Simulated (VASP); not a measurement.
# Mg2ZnP2 (P1) in VASP: single point with PBEsol

Aim: the single point of Mg2ZnP2 with PBEsol.

All numbers are computed with VASP 6.6.1; they aren't measurements. Logs are shortened: lines on timing, memory, paths and dates and some standing lists are left out, and cuts for length are marked.

### 1 The cell of the first run

The typed cell holds 5 atoms: a = 4.058 Å, b = 3.949 Å, c = 6.677 Å, α = 91.28°, β = 89.66°, γ = 120.63°.

### 2 Single point, PBEsol

Input file INCAR:

```
SYSTEM = Mg2ZnP2
PREC = Accurate
ENCUT = 600
EDIFF = 1E-6
ISMEAR = 0
SIGMA = 0.01
LREAL = .False.
LASPH = .True.
NELM = 120
ALGO = Normal
ISIF = 2
LWAVE = .False.
LCHARG = .False.
GGA = PS
NBANDS = 21
GGA_COMPAT = .False.
```

Input file KPOINTS:

```
Automatic mesh
0
Gamma
  4 4 2
  0 0 0
```

Input file POSCAR:

```
Mg2ZnP2
1.0
    4.0580000000      0.0103300000      0.0120700000
   -2.0200500000      3.3924400000     -0.0448700000
    0.0196800000     -0.0731000000      6.6768900000
Mg Zn P
2 1 2
Direct
    0.3346700000      0.6734800000      0.6387300000
    0.0017200000      0.0011500000      0.9922400000
    0.6691800000      0.3381000000      0.3608500000
    0.6590300000      0.3245300000      0.7631900000
    0.3283500000      0.6673700000      0.2448100000
```

Potentials or basis: VASP PAW PBE potentials, release 64 (Mg, Zn, P).

The run is started by

```sh
cat potpaw_PBE.64/Mg/POTCAR potpaw_PBE.64/Zn/POTCAR potpaw_PBE.64/P/POTCAR > POTCAR
mpirun -np 1 vasp_std > vasp.out
```

OUTCAR:

```text
SYSTEM = Mg2ZnP2
   PREC = Accurate
   ENCUT = 600
   EDIFF = 1E-6
   ISMEAR = 0
   LREAL = .False.
   LASPH = .True.
   NELM = 120
   ISIF = 2
   GGA = PS

 ion  position               nearest neighbor table
   1  0.335  0.673  0.639-   4 2.35   4 2.50   4 2.51   5 2.63   3 2.95   3 2.95   3 2.97   2 3.27
                             2 3.31   2 3.32
   2  0.002  0.001  0.992-   4 2.73   4 2.77   5 2.79   4 2.80   5 2.87   5 2.90   1 3.27   1 3.31
                             1 3.32
   3  0.669  0.338  0.361-   5 2.39   5 2.43   5 2.47   4 2.69   1 2.95   1 2.95   1 2.97
   4  0.659  0.325  0.763-   1 2.35   1 2.50   1 2.51   3 2.69   2 2.73   2 2.77   2 2.80
   5  0.328  0.667  0.245-   3 2.39   3 2.43   3 2.47   1 2.63   2 2.79   2 2.87   2 2.90

  LATTYP: Found a triclinic cell.
 ALAT       =     3.9485775253
 B/A-ratio  =     1.0045401660
 C/A-ratio  =     1.6910695317
 COS(alpha) =     0.0161460316
 COS(beta)  =     0.0222762632
 COS(gamma) =     0.4742931629

  Lattice vectors:

 A1 = (  -2.0200500000,   3.3924400000,  -0.0448700000)
 A2 = (   2.0379500000,   3.4027700000,  -0.0328000000)
 A3 = (  -0.0196800000,   0.0731000000,  -6.6768900000)

Analysis of symmetry for initial positions (statically):
=====================================================================
 Subroutine PRICEL returns:
 Original cell was already a primitive cell.

 Routine SETGRP: Setting up the symmetry group for a
 triclinic supercell.

 Subroutine GETGRP returns: Found  1 space group operations
 (whereof  1 operations were pure point group operations)
 out of a pool of  2 trial point group operations.

The static configuration has the point symmetry C_1 .

Analysis of symmetry for dynamics (positions and initial velocities):
=====================================================================
 Subroutine PRICEL returns:
 Original cell was already a primitive cell.

 Routine SETGRP: Setting up the symmetry group for a
 triclinic supercell.

 Subroutine GETGRP returns: Found  1 space group operations
 (whereof  1 operations were pure point group operations)
 out of a pool of  2 trial point group operations.

The dynamic configuration has the point symmetry C_1 .

 Subroutine INISYM returns: Found  1 space group operations
 (whereof  1 operations are pure point group operations),
 and found     1 'primitive' translations

----------------------------------------------------------------------------------------

                                     Primitive cell

[... 93 lines left out ...]
   EDIFFG = 0.1E-04   stopping-criterion for IOM
   NSW    =      0    number of steps for IOM
   IBRION =     -1    ionic relax: 0-MD 1-quasi-New 2-CG
   NFREE  =      0    steps in history (QN), initial steepest desc. (CG)
   ISIF   =      2    stress and relaxation
   ISYM   =      2    0-nonsym 1-usesym 2-fastsym
   POTIM  = 0.5000    time-step for ionic-motion
   TEBEG  =    0.0;   TEEND  =   0.0 temperature during run
   PSTRESS=    0.0 pullay stress
   NELECT =      26.0000    total number of electrons
   NUPDOWN=      -1.0000    fix difference up-down
   EMIN   =  10.00;   EMAX   =-10.00  energy-range for DOS
   EFERMI =   0.00;   METHOD = LEGACY
   ISMEAR =     0;   SIGMA  =   0.01  broadening in eV -4-tet -1-fermi 0-gaus
   EFERMI_NEDOS =   21; number of points for ismear=-14 and -15
   IALGO  =     38    algorithm
   IMIX   =      4    mixing-type and parameters
     AMIX     =   0.40;   BMIX     =  1.00
     AMIX_MAG =   1.60;   BMIX_MAG =  1.00
  volume/ion in A,a.u.               =      18.41       124.23
  Fermi-wavevector in a.u.,A,eV,Ry     =   1.074154  2.029857 15.698499  1.153807
  Thomas-Fermi vector in A             =   2.209974
   LORBIT       =      0    0 simple, 1 ext, 2 COOP (PROOUT), +10 PAW based schemes
   GGA     = PS    functional components
   LHFCALC =     F    Hartree Fock is set to
   AEXX    =    0.0000 exact exchange contribution
   IVDW    =     0    specifies the selected vdW correction
   LEPSILON=     F    determine dielectric tensor
   LRPA    =     F    only Hartree local field effects (RPA)
 non-spin polarized calculation
 Gauss-broadening in eV      SIGMA  =   0.01
  energy-cutoff  :      600.00
  volume of cell :       92.04
 maximum number of plane-waves:      3088
   NGX = 17   NGY = 15   NGZ = 27

 number of electron      26.0000007 magnetization

 Free energy of the ion-electron system (eV)
  ---------------------------------------------------
  ext. energy  EPLUGINS =         0.00000000
  ---------------------------------------------------
  free energy    TOTEN  =       -18.91635240 eV

  energy without entropy =      -18.91635240  energy(sigma->0) =      -18.91635240

 E-fermi :   4.0764     XC(G=0):  -9.7990

 val. band max:        4.0187975529   @ k =   0.0000   0.0000   0.0000
 cond. band min:       4.9182531247   @ k =  -0.0000   0.5000   0.5000
 fundamental gap:      0.8994555718
 Fermi energy:         4.0763530940

 k-point     1 :       0.0000    0.0000    0.0000
  band No.  band energies     occupation
      1      -7.5244      2.00000
      2      -6.1647      2.00000
      3      -3.1977      2.00000
      4      -3.1846      2.00000
      5      -2.9684      2.00000
      6      -2.9661      2.00000
[... 469 lines left out ...]
     20      11.2123      0.00000
     21      11.4544      0.00000

------------------------ aborting loop because EDIFF is reached ----------------------------------------

  FORCE on cell =-STRESS in cart. coord.  units (eV):
  Direction    XX          YY          ZZ          XY          YZ          ZX
  --------------------------------------------------------------------------------------
  -------------------------------------------------------------------------------------
  Total       -1.0159493      2.0785777     -1.7863018     -0.1240580      0.8657362     -0.1971493
  in kB      -17.6841665     36.1808557    -31.0933419     -2.1594214     15.0694756     -3.4316873
  external PRESSURE =      -4.1988842 kB  Pullay stress =       0.0000000 kB

 VOLUME and BASIS-vectors are now :
 -----------------------------------------------------------------------------
  energy-cutoff  :      600.00
  volume of cell :       92.04
      direct lattice vectors                 reciprocal lattice vectors
     4.058000000  0.010330000  0.012070000     0.246051206  0.146524383  0.000878949
    -2.020050000  3.392440000 -0.044870000    -0.000758922  0.294363834  0.003224994
     0.019680000 -0.073100000  6.676890000    -0.000449894  0.001713306  0.149790411

 POSITION                                       TOTAL-FORCE (eV/Angst)
 -----------------------------------------------------------------------------------
      0.01020      2.24151      4.23855        -0.026372     -0.816223     -0.453119
      0.02418     -0.06861      6.62505        -0.026807      0.007749      0.058609
      2.03966      1.12752      2.40226        -0.077322      0.107166     -0.007657
      2.03380      1.05197      5.08913         0.045441      0.864958      0.382335
     -0.01086      2.24951      1.60859         0.085060     -0.163650      0.019832
 -----------------------------------------------------------------------------------
    total drift:                                0.000246      0.000192      0.000652

  FREE ENERGIE OF THE ION-ELECTRON SYSTEM (eV)
  ---------------------------------------------------
  free  energy   TOTEN  =       -18.9163523964 eV

  energy  without entropy=      -18.9163523964  energy(sigma->0) =      -18.91635240
```

Wall time 32 s (1 thread of Intel Xeon 8481C, shared host); peak memory 0.25 GiB.

What came out:

```
Free energy            : -18.9164 eV
Pressure               : -0.4 GPa
Largest force          : 0.947 eV/Å
Band gap on the k mesh : 0.90 eV (least direct gap 1.36 eV)
```

Forces in eV/Å, atoms in the order of the input:
```
Mg  -0.026 -0.816 -0.453
Mg  -0.027  0.008  0.059
Zn  -0.077  0.107 -0.008
P    0.045  0.865  0.382
P    0.085 -0.164  0.020
```

Caveat: the k points lie up to 0.47 Å⁻¹ apart; the PAW data sets were made with another functional, which shifts forces and pressure a little. A k mesh can miss the band edges.
